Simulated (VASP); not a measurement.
# AlInSb2 (P-4m2) in VASP: single point with PBEsol

Aim: the single point of AlInSb2 with PBEsol.

Everything below comes from runs of VASP 6.6.1. Logs are shortened: lines on timing, memory, paths and dates and some standing lists are left out, and cuts for length are marked.

### Step 1. The cell of the first run

The structure is tetragonal, space group P-4m2 (No. 115). The conventional cell has a = 4.641 Å, b = 4.641 Å, c = 6.158 Å, α = 90.00°, β = 90.00°, γ = 90.00°. Within 3.6 Å of Al (site symmetry -4m2) lie 4 Sb at 2.73 Å. Within 3.7 Å of In (site symmetry -4m2) lie 4 Sb at 2.84 Å. Sb (site symmetry 2mm) has 2 Al at 2.73 Å and 2 In at 2.84 Å within 3.6 Å.

### Step 2. Single point, PBEsol (strain +0.030 along x and y, -0.030 along z)

Contents of INCAR:

```
PREC = Accurate
ENCUT = 520
EDIFF = 1E-6
ISMEAR = 0
SIGMA = 0.03
LREAL = F
LASPH = T
NELM = 60
ALGO = Normal
ISIF = 2
LWAVE = F
LCHARG = F
GGA = PS
NBANDS = 21
```

Contents of KPOINTS:

```
Automatic mesh
0
Gamma
  8 8 6
```

Contents of POSCAR:

```
AlInSb2
1.0
    4.6413505062      0.0000000000      0.0000000000
    0.0000000000      4.6413505062      0.0000000000
    0.0000000000      0.0000000000      6.1583583003
Al In Sb
1 1 2
Direct
    0.0000000000      0.0000000000      0.0000000000
    0.5000000000      0.5000000000      0.5000000000
    0.0000000000      0.5000000000      0.2333653700
    0.5000000000      0.0000000000      0.7666346300
```

Potentials or basis: VASP PAW PBE potentials, release 64 (Al, In_d, Sb).

Command:

```console
$ cat potpaw_PBE.64/Al/POTCAR potpaw_PBE.64/In_d/POTCAR potpaw_PBE.64/Sb/POTCAR > POTCAR
$ mpirun -np 1 vasp_std > vasp.out
```

OUTCAR:

```text
PREC = Accurate
   ENCUT = 520
   EDIFF = 1E-6
   ISMEAR = 0
   LREAL = F
   LASPH = T
   NELM = 60
   ISIF = 2
   GGA = PS

 ion  position               nearest neighbor table
   1  0.000  0.000  0.000-   3 2.73   4 2.73   3 2.73   4 2.73
   2  0.500  0.500  0.500-   3 2.84   4 2.84   4 2.84   3 2.84
   3  0.000  0.500  0.233-   1 2.73   1 2.73   2 2.84   2 2.84
   4  0.500  0.000  0.767-   1 2.73   1 2.73   2 2.84   2 2.84

  LATTYP: Found a simple tetragonal cell.
 ALAT       =     4.6413505062
 C/A-ratio  =     1.3268462039

  Lattice vectors:

 A1 = (   4.6413505062,   0.0000000000,   0.0000000000)
 A2 = (   0.0000000000,   4.6413505062,   0.0000000000)
 A3 = (   0.0000000000,   0.0000000000,   6.1583583003)

Analysis of symmetry for initial positions (statically):
=====================================================================
 Subroutine PRICEL returns:
 Original cell was already a primitive cell.

 Routine SETGRP: Setting up the symmetry group for a
 simple tetragonal supercell.

 Subroutine GETGRP returns: Found  8 space group operations
 (whereof  8 operations were pure point group operations)
 out of a pool of 16 trial point group operations.

The static configuration has the point symmetry D_2d.

Analysis of symmetry for dynamics (positions and initial velocities):
=====================================================================
 Subroutine PRICEL returns:
 Original cell was already a primitive cell.

 Routine SETGRP: Setting up the symmetry group for a
 simple tetragonal supercell.

 Subroutine GETGRP returns: Found  8 space group operations
 (whereof  8 operations were pure point group operations)
 out of a pool of 16 trial point group operations.

The dynamic configuration has the point symmetry D_2d.

 Subroutine INISYM returns: Found  8 space group operations
 (whereof  8 operations are pure point group operations),
 and found     1 'primitive' translations

----------------------------------------------------------------------------------------

                                     Primitive cell

  volume of cell :     132.6642

  direct lattice vectors                    reciprocal lattice vectors
     4.641350506  0.000000000  0.000000000     0.215454532  0.000000000  0.000000000
[... 88 lines left out ...]
   ENCUT  =  520.0 eV  38.22 Ry    6.18 a.u.   8.63  8.63 11.45*2*pi/ulx,y,z
   NELM   =     60;   NELMIN=  2; NELMDL= -5     # of ELM steps
   EDIFF  = 0.1E-05   stopping-criterion for ELM
   LREAL  =      F    real-space projection
   EDIFFG = 0.1E-04   stopping-criterion for IOM
   NSW    =      0    number of steps for IOM
   IBRION =     -1    ionic relax: 0-MD 1-quasi-New 2-CG
   NFREE  =      0    steps in history (QN), initial steepest desc. (CG)
   ISIF   =      2    stress and relaxation
   ISYM   =      2    0-nonsym 1-usesym 2-fastsym
   POTIM  = 0.5000    time-step for ionic-motion
   TEBEG  =    0.0;   TEEND  =   0.0 temperature during run
   PSTRESS=    0.0 pullay stress
   NELECT =      26.0000    total number of electrons
   NUPDOWN=      -1.0000    fix difference up-down
   EMIN   =  10.00;   EMAX   =-10.00  energy-range for DOS
   EFERMI =   0.00;   METHOD = LEGACY
   ISMEAR =     0;   SIGMA  =   0.03  broadening in eV -4-tet -1-fermi 0-gaus
   EFERMI_NEDOS =   21; number of points for ismear=-14 and -15
   IALGO  =     38    algorithm
   IMIX   =      4    mixing-type and parameters
     AMIX     =   0.40;   BMIX     =  1.00
     AMIX_MAG =   1.60;   BMIX_MAG =  1.00
  volume/ion in A,a.u.               =      33.17       223.82
  Fermi-wavevector in a.u.,A,eV,Ry     =   0.950929  1.796995 12.303283  0.904266
  Thomas-Fermi vector in A             =   2.079352
   LORBIT       =      0    0 simple, 1 ext, 2 COOP (PROOUT), +10 PAW based schemes
   GGA     = PS    functional components
   LHFCALC =     F    Hartree Fock is set to
   AEXX    =    0.0000 exact exchange contribution
   IVDW    =     0    specifies the selected vdW correction
   LEPSILON=     F    determine dielectric tensor
   LRPA    =     F    only Hartree local field effects (RPA)
 non-spin polarized calculation
 Gauss-broadening in eV      SIGMA  =   0.03
  energy-cutoff  :      520.00
  volume of cell :      132.66
 maximum number of plane-waves:      3615
 NGX is ok and might be reduce to    36
   NGX = 17   NGY = 17   NGZ = 23

 number of electron      25.9999984 magnetization

 Free energy of the ion-electron system (eV)
  ---------------------------------------------------
  ext. energy  EPLUGINS =         0.00000000
  ---------------------------------------------------
  free energy    TOTEN  =       -16.47422871 eV

  energy without entropy =      -16.47422871  energy(sigma->0) =      -16.47422871

 E-fermi :   4.4292     XC(G=0):  -8.6340

 val. band max:        4.3160054977   @ k =   0.0000   0.0000   0.0000
 cond. band min:       4.5419983086   @ k =   0.0000   0.0000   0.0000
 fundamental gap:      0.2259928109
 Fermi energy:         4.4292190007

 k-point     1 :       0.0000    0.0000    0.0000
  band No.  band energies     occupation
      1     -10.0173      2.00000
      2      -9.9660      2.00000
      3      -9.9660      2.00000
      4      -9.9187      2.00000
      5      -9.9022      2.00000
      6      -6.1079      2.00000
[... 565 lines left out ...]
     20       9.8379      0.00000
     21       9.8655      0.00000

 [... further k-points ...]

------------------------ aborting loop because EDIFF is reached ----------------------------------------

  FORCE on cell =-STRESS in cart. coord.  units (eV):
  Direction    XX          YY          ZZ          XY          YZ          ZX
  --------------------------------------------------------------------------------------
  -------------------------------------------------------------------------------------
  Total       -2.0821702     -2.0821702     -0.5165370      0.0000000      0.0000000      0.0000000
  in kB      -25.1462436    -25.1462436     -6.2381866      0.0000000      0.0000000      0.0000000
  external PRESSURE =     -18.8435579 kB  Pullay stress =       0.0000000 kB

 VOLUME and BASIS-vectors are now :
 -----------------------------------------------------------------------------
  energy-cutoff  :      520.00
  volume of cell :      132.66
      direct lattice vectors                 reciprocal lattice vectors
     4.641350506  0.000000000  0.000000000     0.215454532  0.000000000  0.000000000
     0.000000000  4.641350506  0.000000000     0.000000000  0.215454532  0.000000000
     0.000000000  0.000000000  6.158358300     0.000000000  0.000000000  0.162380938

 POSITION                                       TOTAL-FORCE (eV/Angst)
 -----------------------------------------------------------------------------------
      0.00000      0.00000      0.00000         0.000000     -0.000000      0.000000
      2.32068      2.32068      3.07918         0.000000      0.000000      0.000000
      0.00000      2.32068      1.43715         0.000000     -0.000000     -0.005408
      2.32068      0.00000      4.72121        -0.000000     -0.000000      0.005408
 -----------------------------------------------------------------------------------
    total drift:                                0.000000      0.000000      0.000000

  FREE ENERGIE OF THE ION-ELECTRON SYSTEM (eV)
  ---------------------------------------------------
  free  energy   TOTEN  =       -16.4742287056 eV

  energy  without entropy=      -16.4742287056  energy(sigma->0) =      -16.47422871
```

OSZICAR:

```text
N       E                     dE             d eps       ncg     rms          rms(c)
DAV:   1     0.161499421987E+03    0.16150E+03   -0.10124E+04  2520   0.108E+03
DAV:   2    -0.245337503992E+01   -0.16395E+03   -0.15826E+03  2663   0.263E+02
DAV:   3    -0.162534868324E+02   -0.13800E+02   -0.13572E+02  3240   0.814E+01
DAV:   4    -0.167100544014E+02   -0.45657E+00   -0.45594E+00  2993   0.163E+01
DAV:   5    -0.167320285534E+02   -0.21974E-01   -0.21973E-01  3813   0.356E+00    0.497E+00
DAV:   6    -0.165240090966E+02    0.20802E+00   -0.28961E-01  3478   0.645E+00    0.287E+00
DAV:   7    -0.164752910615E+02    0.48718E-01   -0.16394E-01  3402   0.285E+00    0.739E-01
DAV:   8    -0.164735550119E+02    0.17360E-02   -0.14953E-02  3492   0.127E+00    0.436E-01
DAV:   9    -0.164741110053E+02   -0.55599E-03   -0.16096E-03  2902   0.283E-01    0.802E-02
DAV:  10    -0.164741930143E+02   -0.82009E-04   -0.98148E-05  3302   0.777E-02    0.499E-02
DAV:  11    -0.164742213491E+02   -0.28335E-04   -0.25006E-05  2819   0.361E-02    0.109E-02
DAV:  12    -0.164742281897E+02   -0.68407E-05   -0.60672E-06  3043   0.130E-02    0.613E-03
DAV:  13    -0.164742287056E+02   -0.51590E-06   -0.14305E-06  2357   0.580E-03
   1 F= -.16474229E+02 E0= -.16474229E+02  d E =-.608956E-10
```

stdout:

```text
POSCAR found type information on POSCAR AlInSb
 POSCAR found :  3 types and       4 ions
 scaLAPACK will be used
 -----------------------------------------------------------------------------
|                                                                             |
|                                                                             |
|     You enforced a specific xc type in the INCAR file but a different       |
|     I HOPE YOU KNOW WHAT YOU ARE DOING!                                     |
|                                                                             |
 -----------------------------------------------------------------------------

 LDA part: xc-table for (Slater+PW92), standard interpolation
 POSCAR, INCAR and KPOINTS ok, starting setup
 FFT: planning ... GRIDC
 FFT: planning ... GRID_SOFT
 FFT: planning ... GRID
 WAVECAR not read
 entering main loop
```

It took 3 min on 1 thread of Intel Xeon 8259CL, shared host; peak memory 0.36 GiB.

Results:

| Property | Result |
| --- | --- |
| Free energy | -16.4742 eV |
| Pressure | -1.9 GPa |
| Largest force | 0.005 eV/Å |
| Band gap on the k mesh | 0.23 eV, direct |

Forces on the atoms (eV/Å):
```
Al   0.000  0.000  0.000
In   0.000  0.000  0.000
Sb   0.000  0.000 -0.005
Sb   0.000  0.000  0.005
```

Stress tensor (GPa, compression positive):
```
-2.51  0.00  0.00
 0.00 -2.51  0.00
 0.00  0.00 -0.62
```

Caveat: the cell differs from its parent crystal (strain +0.030 along x and y, -0.030 along z); the PAW data sets were made with another functional, which shifts forces and pressure a little; spin-orbit coupling is left out, which moves the levels of the heavy elements. A k mesh can miss the band edges.
